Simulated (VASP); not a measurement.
## In2Bi: structure and properties in VASP

How well does r2SCAN reproduce what experiment finds for In2Bi? The cell is relaxed first, and properties follow on it. The steps: first try, full relaxation (r2SCAN), second relaxation, single point with fields (r2SCAN), band structure (r2SCAN), density of states (r2SCAN), volume scan with r2SCAN, fit for r2SCAN and zone-centre phonons (r2SCAN). The start is a cell from a database of measured crystal structures.

Method: r2SCAN; plane waves and PAW (In_d, Bi_d), in VASP 6.6.1.

Experimental background.

“Magnetization signature of topological surface states in a non-symmorphic superconductor” (2021, arxiv:2105.11850) reports for In2Bi, hexagonal, by single-crystal X-ray diffraction, Mo K-alpha (spherical stoichiometric single crystal, 0.3 mm diameter, 150 K): lattice constant a (a of primitive hexagonal cell) 5.4728 ± 0.0008 Å [measured at 150 K; strong X-ray absorption in a crystal too large for full data collection]; lattice constant c (c of primitive hexagonal cell) 6.5333 ± 0.0012 Å [measured at 150 K; strong X-ray absorption in a crystal too large for full data collection].

## (1) Set-up

It takes space group P6_3/mmc (No. 194, hexagonal). Conventional cell: a = 5.476 Å, b = 5.476 Å, c = 6.540 Å, α = 90.00°, β = 90.00°, γ = 120.00°. In has 8 In at 3.27 to 3.56 Å and 6 Bi at 3.56 Å nearest. Nearest to In lie 5 Bi at 3.16 to 3.27 Å and 6 In at 3.56 Å. Bi has 11 In at 3.16 to 3.56 Å nearest. Farther neighbours are not listed.

As a file:

```
In Bi
1.0
     5.47600    0.00000    0.00000
    -2.73800    4.74236    0.00000
     0.00000    0.00000    6.54000
In Bi
4 2
Direct
  0.00000 0.00000 0.00000
  0.00000 0.00000 0.50000
  0.33333 0.66667 0.75000
  0.66667 0.33333 0.25000
  0.33333 0.66667 0.25000
  0.66667 0.33333 0.75000
```

## (2) First try

This run is made with a changed input; what comes of it follows.

INCAR

```
SYSTEM = In2Bi
PREC = Accurate
ENCUT = 400
EDIFF = 1E-06
NELM = 98
ISMEAR = -5
SIGMA = 0.2
LREAL = .FALSE.
ALGO = Normal
METAGGA = R2SCAN
LASPH = .TRUE.
NBANDS = 50
LORBIT = 11
LWAVE = .FALSE.
LCHARG = .FALSE.
KPAR = 4
IBRION = 2
NSW = 30
ISIF = 3
EDIFFG = -0.01
```

POSCAR

```
In2Bi
1.0
    5.4760000000      0.0000000000      0.0000000000
   -2.7380000000      4.7423551111      0.0000000000
    0.0000000000      0.0000000000      6.5400000000
In Bi
4 2
Direct
    0.0000000000      0.0000000000      0.0000000000
    0.0000000000      0.0000000000      0.5000000000
    0.3333333333      0.6666666667      0.7500000000
    0.6666666667      0.3333333333      0.2500000000
    0.3333333333      0.6666666667      0.2500000000
    0.6666666667      0.3333333333      0.7500000000
```

KPOINTS

```
Automatic mesh
0
Gamma
2 1 1
0 0 0
```

The projector-augmented-wave data sets are In_d and Bi_d (PBE family, release 64).

Command:

```bash
$ mpirun -np 4 vasp_std
```

Log:

```text
[banner, memory and clock lines left out]
running    4 mpi-ranks, on    1 nodes
[...]
|                                                                             |
|               ----> ADVICE to this user running VASP <----                  |
|                                                                             |
|     You enforced a specific xc type in the INCAR file but a different       |
|     [... a line on the potential file left out ...]
|     I HOPE YOU KNOW WHAT YOU ARE DOING!                                     |
|                                                                             |

 LDA part: xc-table for (None), standard interpolation
|                                                                             |
|           W    W    AA    RRRRR   N    N  II  N    N   GGGG   !!!           |
|           W    W   A  A   R    R  NN   N  II  NN   N  G    G  !!!           |
|           W    W  A    A  R    R  N N  N  II  N N  N  G       !!!           |
|           W WW W  AAAAAA  RRRRR   N  N N  II  N  N N  G  GGG   !            |
|           WW  WW  A    A  R   R   N   NN  II  N   NN  G    G                |
|           W    W  A    A  R    R  N    N  II  N    N   GGGG   !!!           |
|                                                                             |
|     Your reciprocal lattice and k-lattice belong to different lattice       |
|     classes:                                                                |
|                                                                             |
|        The reciprocal lattice is hexagonal,                                 |
|        whereas your k-lattice is simple orthorhombic.                       |
|                                                                             |
|     Results are often still useful ...                                      |
|                                                                             |

|                                                                             |
|     EEEEEEE  RRRRRR   RRRRRR   OOOOOOO  RRRRRR      ###     ###     ###     |
|     E        R     R  R     R  O     O  R     R     ###     ###     ###     |
|     E        R     R  R     R  O     O  R     R     ###     ###     ###     |
|     EEEEE    RRRRRR   RRRRRR   O     O  RRRRRR       #       #       #      |
|     E        R   R    R   R    O     O  R   R                               |
|     E        R    R   R    R   O     O  R    R      ###     ###     ###     |
|     EEEEEEE  R     R  R     R  OOOOOOO  R     R     ###     ###     ###     |
|                                                                             |
|     IBZKPT: tetrahedron method fails for NKPT<4. NKPT = 2                   |
|                                                                             |
|       ---->  I REFUSE TO CONTINUE WITH THIS SICK JOB ... BYE!!! <----       |
|                                                                             |

1
1
1
1
```

Run time: 4.8 s. Hardware: 4 MPI ranks of Intel Xeon Platinum 8488C (Sapphire Rapids), shared host.

Lines that name or quote the potential files are left out of all logs, and their timing lines are given in words.

The input was rejected at the start.

VASP's message: “IBZKPT: tetrahedron method fails for NKPT<4. NKPT = 2”. No number of this run is used.

The fault in the input: tetrahedra on too few k points (ISMEAR = -5 and k-mesh = [2, 1, 1]). Use more k-points.

## (3) Full relaxation (r2SCAN)

Properties are meant for the cell that this level of theory prefers, so cell and atoms are relaxed first (ISIF = 3) until forces and stress are small; EDIFFG sets the threshold.

Changes to INCAR since step 2:

```diff
@@ -4,4 +4,4 @@
 EDIFF = 1E-06
-NELM = 98
-ISMEAR = -5
+NELM = 100
+ISMEAR = 1
 SIGMA = 0.2
@@ -17,3 +17,3 @@
 IBRION = 2
-NSW = 30
+NSW = 60
 ISIF = 3
```

POSCAR is that of step 2.

KPOINTS

```
Automatic mesh
0
Gamma
5 5 4
0 0 0
```

Command:

```bash
$ mpirun -np 4 vasp_std
```

Log:

```text
[banner, memory and clock lines left out]
running    4 mpi-ranks, on    1 nodes
 distrk:  each k-point on    1 cores,    4 groups
 distr:  one band on    1 cores,    1 groups

 POSCAR found type information on POSCAR InBi
 POSCAR found :  2 types and       6 ions
|                                                                             |
|               ----> ADVICE to this user running VASP <----                  |
|                                                                             |
|     You enforced a specific xc type in the INCAR file but a different       |
|     [... a line on the potential file left out ...]
|     I HOPE YOU KNOW WHAT YOU ARE DOING!                                     |
|                                                                             |

 LDA part: xc-table for (None), standard interpolation
 POSCAR, INCAR and KPOINTS ok, starting setup
 FFT: planning ... GRIDC
 FFT: planning ... GRID_SOFT
 FFT: planning ... GRID
 WAVECAR not read
 entering main loop
       N       E                     dE             d eps       ncg     rms          rms(c)
DAV:   1     0.691421360588E+03    0.69142E+03   -0.35530E+04  1500   0.193E+03
DAV:   2    -0.107292667146E+03   -0.79871E+03   -0.78512E+03  1500   0.529E+02
DAV:   3    -0.217556165450E+03   -0.11026E+03   -0.10792E+03  1630   0.225E+02
DAV:   4    -0.223615181916E+03   -0.60590E+01   -0.59927E+01  1756   0.561E+01
DAV:   5    -0.224001378426E+03   -0.38620E+00   -0.38608E+00  2542   0.111E+01    0.667E+00
DAV:   6    -0.207101260325E+03    0.16900E+02   -0.66334E+00  1824   0.309E+01    0.281E+00
DAV:   7    -0.207070857499E+03    0.30403E-01   -0.15448E-01  1744   0.354E+00    0.181E+00
DAV:   8    -0.207092497137E+03   -0.21640E-01   -0.84862E-02  1638   0.226E+00    0.587E-01
DAV:   9    -0.207092156439E+03    0.34070E-03   -0.17748E-02  2138   0.144E+00    0.391E-01
DAV:  10    -0.207092149640E+03    0.67993E-05   -0.10589E-03  2134   0.287E-01    0.371E-01
DAV:  11    -0.207092004943E+03    0.14470E-03   -0.24375E-04  1782   0.166E-01    0.177E-01
DAV:  12    -0.207091776071E+03    0.22887E-03   -0.93552E-04  1864   0.319E-01    0.115E-01
DAV:  13    -0.207091787919E+03   -0.11848E-04   -0.71155E-05  1688   0.692E-02    0.104E-01
DAV:  14    -0.207091787295E+03    0.62437E-06   -0.39818E-06  1392   0.216E-02
   1 F= -.20709179E+03 E0= -.20709272E+03  d E =-.207092E+03
 curvature:   0.00 expect dE= 0.000E+00 dE for cont linesearch  0.000E+00
 trial: gam= 0.00000 g(F)=  0.411E-44 g(S)=  0.118E+00 ort = 0.000E+00 (trialstep = 0.100E+01)
 search vector abs. value=  0.118E+00
 bond charge predicted
       N       E                     dE             d eps       ncg     rms          rms(c)
DAV:   1    -0.208031281978E+03   -0.93949E+00   -0.30428E+01  1812   0.475E+01    0.511E+00
DAV:   2    -0.207384587765E+03    0.64669E+00   -0.17983E+00  1780   0.140E+01    0.259E+00
DAV:   3    -0.207169003809E+03    0.21558E+00   -0.50719E-01  1848   0.711E+00    0.806E-01
DAV:   4    -0.207165506963E+03    0.34968E-02   -0.58518E-02  1696   0.190E+00    0.320E-01
DAV:   5    -0.207165635648E+03   -0.12869E-03   -0.68207E-03  2088   0.556E-01    0.215E-01
DAV:   6    -0.207165903803E+03   -0.26816E-03   -0.10866E-03  1860   0.268E-01    0.648E-02
DAV:   7    -0.207165938645E+03   -0.34842E-04   -0.20474E-04  2224   0.114E-01    0.414E-02
DAV:   8    -0.207165944572E+03   -0.59270E-05   -0.20800E-05  1754   0.401E-02    0.928E-03
DAV:   9    -0.207165943207E+03    0.13650E-05   -0.19964E-06  1158   0.107E-02    0.506E-03
DAV:  10    -0.207165942991E+03    0.21615E-06   -0.39599E-07   802   0.461E-03
   2 F= -.20716594E+03 E0= -.20716738E+03  d E =-.741557E-01
[...]
3 F= -.20717107E+03 E0= -.20717261E+03  d E =-.792836E-01
[...]
4 F= -.20717289E+03 E0= -.20717441E+03  d E =-.181774E-02
 trial-energy change:   -0.001818  1 .order   -0.001785   -0.004834    0.001264
 step:   0.8524(harm=  0.8470)  dis= 0.00000  next Energy=  -207.173016 (dE=-0.195E-02)
 bond charge predicted
       N       E                     dE             d eps       ncg     rms          rms(c)
DAV:   1    -0.207176527576E+03   -0.36394E-02   -0.10599E-01  1882   0.349E+00    0.362E-01
DAV:   2    -0.207173588097E+03    0.29395E-02   -0.74051E-03  1864   0.976E-01    0.141E-01
DAV:   3    -0.207173041726E+03    0.54637E-03   -0.19015E-03  2084   0.463E-01    0.831E-02
DAV:   4    -0.207173023440E+03    0.18287E-04   -0.86740E-05  1664   0.742E-02    0.416E-02
DAV:   5    -0.207173008235E+03    0.15204E-04   -0.35159E-05  2144   0.528E-02    0.961E-03
DAV:   6    -0.207173009951E+03   -0.17156E-05   -0.55666E-06  1456   0.204E-02    0.416E-03
DAV:   7    -0.207173010553E+03   -0.60262E-06   -0.10022E-06   918   0.648E-03
   5 F= -.20717301E+03 E0= -.20717454E+03  d E =-.193965E-02
 curvature:  -0.44 expect dE=-0.224E-05 dE for cont linesearch -0.116E-06
 trial: gam= 0.00369 g(F)=  0.232E-44 g(S)=  0.514E-05 ort =-0.352E-04 (trialstep = 0.103E+01)
 search vector abs. value=  0.494E-05
 reached required accuracy - stopping structural energy minimisation
```

Wall time 3.7 min (4 MPI ranks); peak memory 1.2 GiB.

OUTCAR, selected parts (step 3):

```text
ion  position               nearest neighbor table
   1  0.000  0.000  0.000-   2 3.27   2 3.27   4 3.56   5 3.56   6 3.56   3 3.56   3 3.56   5 3.56
                             4 3.56   6 3.56   4 3.56   6 3.56   3 3.56   5 3.56
   2  0.000  0.000  0.500-   1 3.27   1 3.27   4 3.56   5 3.56   6 3.56   3 3.56   3 3.56   5 3.56
                             4 3.56   6 3.56   4 3.56   6 3.56   3 3.56   5 3.56
   3  0.333  0.667  0.750-   6 3.16   6 3.16   6 3.16   5 3.27   5 3.27   1 3.56   2 3.56   2 3.56
                             1 3.56   2 3.56   1 3.56
   4  0.667  0.333  0.250-   5 3.16   5 3.16   5 3.16   6 3.27   6 3.27   1 3.56   2 3.56   1 3.56
                             2 3.56   1 3.56   2 3.56
   5  0.333  0.667  0.250-   4 3.16   4 3.16   4 3.16   3 3.27   3 3.27   1 3.56   2 3.56   2 3.56
                             1 3.56   2 3.56   1 3.56
   6  0.667  0.333  0.750-   3 3.16   3 3.16   3 3.16   4 3.27   4 3.27   1 3.56   2 3.56   1 3.56
                             2 3.56   1 3.56   2 3.56

  LATTYP: Found a hexagonal cell.
 ALAT       =     5.4760000000
 C/A-ratio  =     1.1943024105

 Subroutine GETGRP returns: Found 24 space group operations
 (whereof 12 operations were pure point group operations)

The static configuration has the point symmetry D_3d.
 The point group associated with its full space group is D_6h.

 Found     15 irreducible k-points:

   k-points           NKPTS =     15   k-points in BZ     NKDIM =     15   number of bands    NBANDS=     50

   dimension x,y,z NGX =    36 NGY =   36 NGZ =   48
   dimension x,y,z NGXF=    72 NGYF=   72 NGZF=   96

   ENCUT  =  400.0 eV  29.40 Ry    5.42 a.u.   8.93  8.93 10.67*2*pi/ulx,y,z

   NELECT =      82.0000    total number of electrons

 k-points in reciprocal lattice and weights: Automatic mesh
   0.00000000  0.00000000  0.00000000       0.010
   0.20000000  0.00000000  0.00000000       0.060
   0.40000000  0.00000000  0.00000000       0.060
   0.20000000  0.20000000  0.00000000       0.060
   0.40000000  0.20000000  0.00000000       0.060
   0.00000000  0.00000000  0.25000000       0.020
   0.20000000  0.00000000  0.25000000       0.120
   0.40000000  0.00000000  0.25000000       0.120
   0.20000000  0.20000000  0.25000000       0.120
[...]
0.20000000  0.20000000  0.50000000       0.060
   0.40000000  0.20000000  0.50000000       0.060

 average (electrostatic) potential at core
       1 -99.8416       2 -99.8416       3 -99.7491       4 -99.7491       5-110.1944
       6-110.1944

 E-fermi :   7.2261

 k-point     1 :       0.0000    0.0000    0.0000
  band No.  band energies     occupation
    ...
     40       5.4194      2.00000
     41       6.7173      2.00190
     42       6.9528      2.06585
     43       6.9529      2.06586
     44       7.2438      0.85107
     45       7.6888     -0.00512
     46       9.4156     -0.00000
     47       9.4156     -0.00000
     48       9.8409     -0.00000
     49       9.8409     -0.00000
    ...

 k-point     2 :       0.2000    0.0000    0.0000
  band No.  band energies     occupation
    ...
     38       5.4914      2.00000
     39       5.8025      2.00000
     40       5.9279      2.00000
     41       6.4628      2.00000
     42       6.4710      2.00000
     43       7.4940     -0.06748
     44       7.6806     -0.00603
     45       8.9810     -0.00000
     46       9.1119     -0.00000
     47      10.4134     -0.00000
    ...

 k-point     3 :       0.4000    0.0000    0.0000
  band No.  band energies     occupation
    ...
     37       3.1973      2.00000
     38       4.1540      2.00000
     39       5.4704      2.00000
     40       5.5284      2.00000
     41       6.0530      2.00000
     42       7.9547     -0.00000
     43       8.7605     -0.00000
     44       9.8577     -0.00000
     45       9.9058     -0.00000
     46      11.0480     -0.00000
    ...

  Total        0.0039868      0.0039868     -0.0246482     -0.0000000     -0.0000000      0.0000000
  in kB        0.0368097      0.0368097     -0.2275723     -0.0000000     -0.0000000      0.0000000
  external PRESSURE =      -0.0513176 kB  Pullay stress =       0.0000000 kB

  energy-cutoff  :      400.00
  volume of cell :      173.53
      direct lattice vectors                 reciprocal lattice vectors
     5.425942942 -0.000000000  0.000000000     0.184299763  0.106405518  0.000000000
    -2.712971471  4.699004427 -0.000000000     0.000000000  0.212811036  0.000000000
    -0.000000000 -0.000000000  6.806055815     0.000000000  0.000000000  0.146927975

 POSITION                                       TOTAL-FORCE (eV/Angst)
 -----------------------------------------------------------------------------------
      0.00000      0.00000      0.00000         0.000000     -0.000000      0.000000
     -0.00000     -0.00000      3.40303         0.000000     -0.000000      0.000000
     -0.00000      3.13267      5.10454         0.000000     -0.000000     -0.000000
      2.71297      1.56633      1.70151        -0.000000     -0.000000      0.000000
     -0.00000      3.13267      1.70151        -0.000000      0.000000     -0.000000
      2.71297      1.56633      5.10454         0.000000     -0.000000     -0.000000
 -----------------------------------------------------------------------------------
    total drift:                               -0.000000     -0.000000     -0.000000

  FREE ENERGIE OF THE ION-ELECTRON SYSTEM (eV)
  ---------------------------------------------------
  free  energy   TOTEN  =      -207.1730105535 eV

  energy  without entropy=     -207.1776052009  energy(sigma->0) =     -207.17454210

 reached required accuracy - stopping structural energy minimisation

 total charge
# of ion       s       p       d       tot
------------------------------------------
    1        1.066   0.388   9.846  11.300
    2        1.066   0.388   9.846  11.300
    3        0.991   0.510   9.851  11.352
    4        0.991   0.510   9.851  11.352
    5        1.480   1.409   9.898  12.787
    6        1.480   1.409   9.898  12.787
--------------------------------------------------
tot          7.074   4.613  59.191  70.878

[... 3 further parts left out ...]
```

CONTCAR:

```
In2Bi
   1.00000000000000
     5.4259429422438608   -0.0000000000000000    0.0000000000000000
    -2.7129714711219304    4.6990044274451224   -0.0000000000000000
    -0.0000000000000000   -0.0000000000000000    6.8060558149047043
  In              Bi
     4     2
Direct
     0.0000000000000000    0.0000000000000000    0.0000000000000000
     0.0000000000000000    0.0000000000000000    0.5000000000000000
     0.3333333332999970    0.6666666667000030    0.7500000000000000
     0.6666666667000030    0.3333333332999970    0.2500000000000000
     0.3333333332999970    0.6666666667000030    0.2500000000000000
     0.6666666667000030    0.3333333332999970    0.7500000000000000
```

The k-mesh is coarse for a metal. The PAW data sets were made with PBE, which is usual practice but a small mismatch for other functionals. The run keeps the 24 symmetry operations of its start, so it cannot find a distortion of lower symmetry.

The steps of the relaxation:

```csv
step,energy less that of the first step (eV),largest force (eV/Å),pressure (GPa),volume (Å³)
1,0.0000,0.0000,0.87,169.84
2,-0.0742,0.0000,-0.10,173.56
3,-0.0793,0.0000,-0.35,174.81
4,-0.0811,0.0000,0.08,173.21
5,-0.0812,0.0000,-0.01,173.53
```

```csv
"conventional cell, symmetrised",before,after,change
a (Å),5.476,5.426,-0.9 %
b (Å),5.476,5.426,-0.9 %
c (Å),6.540,6.806,+4.1 %
volume (Å³/atom),28.31,28.92,+2.2 %
```

The relaxed structure:

```xyz
6
Lattice="5.4259 0.0000 0.0000 -2.7130 4.6990 0.0000 0.0000 0.0000 6.8061" Properties=species:S:1:pos:R:3 pbc="T T T"
In    0.0000    0.0000    0.0000
In    0.0000    0.0000    3.4030
In    0.0000    3.1327    5.1045
In    2.7130    1.5663    1.7015
Bi    0.0000    3.1327    1.7015
Bi    2.7130    1.5663    5.1045
```

Numbers from this step:

```
electrons                       : 82
bands                           : 50
irreducible k-points            : 15
symmetry operations             : 24
free energy (TOTEN)             : -207.1730 eV
energy at zero smearing         : -207.1745 eV
Fermi energy                    : 7.226 eV
pressure                        : -0.005132 GPa
metallic                        : yes
SCF cycles over all ionic steps : 47
```

It ends with forces that vanish by symmetry and a pressure of -0.01 GPa. The volume lies +2.2 % from that of the database's start.

(Part 1 of 6 ends here.)

[Lines on the potential files, build, host, timing and source positions are cut from VASP's logs without a mark.]

[Logs are printed without paths, hosts, clocks, repeated set-up lines and the standing remarks that a program may print on its own settings, such as how far it seeks lower states.]

[Hosts, paths, dates, database ids (printed as entryN), source tags and the programs' standing remarks are cut or masked in the printed files.]

[A measured line is paired with the nearest computed mode of its activity, which favours agreement.]

[In band tables of VASP the shares of atoms and orbitals are scaled to a sum of 1 inside the atoms' spheres.]
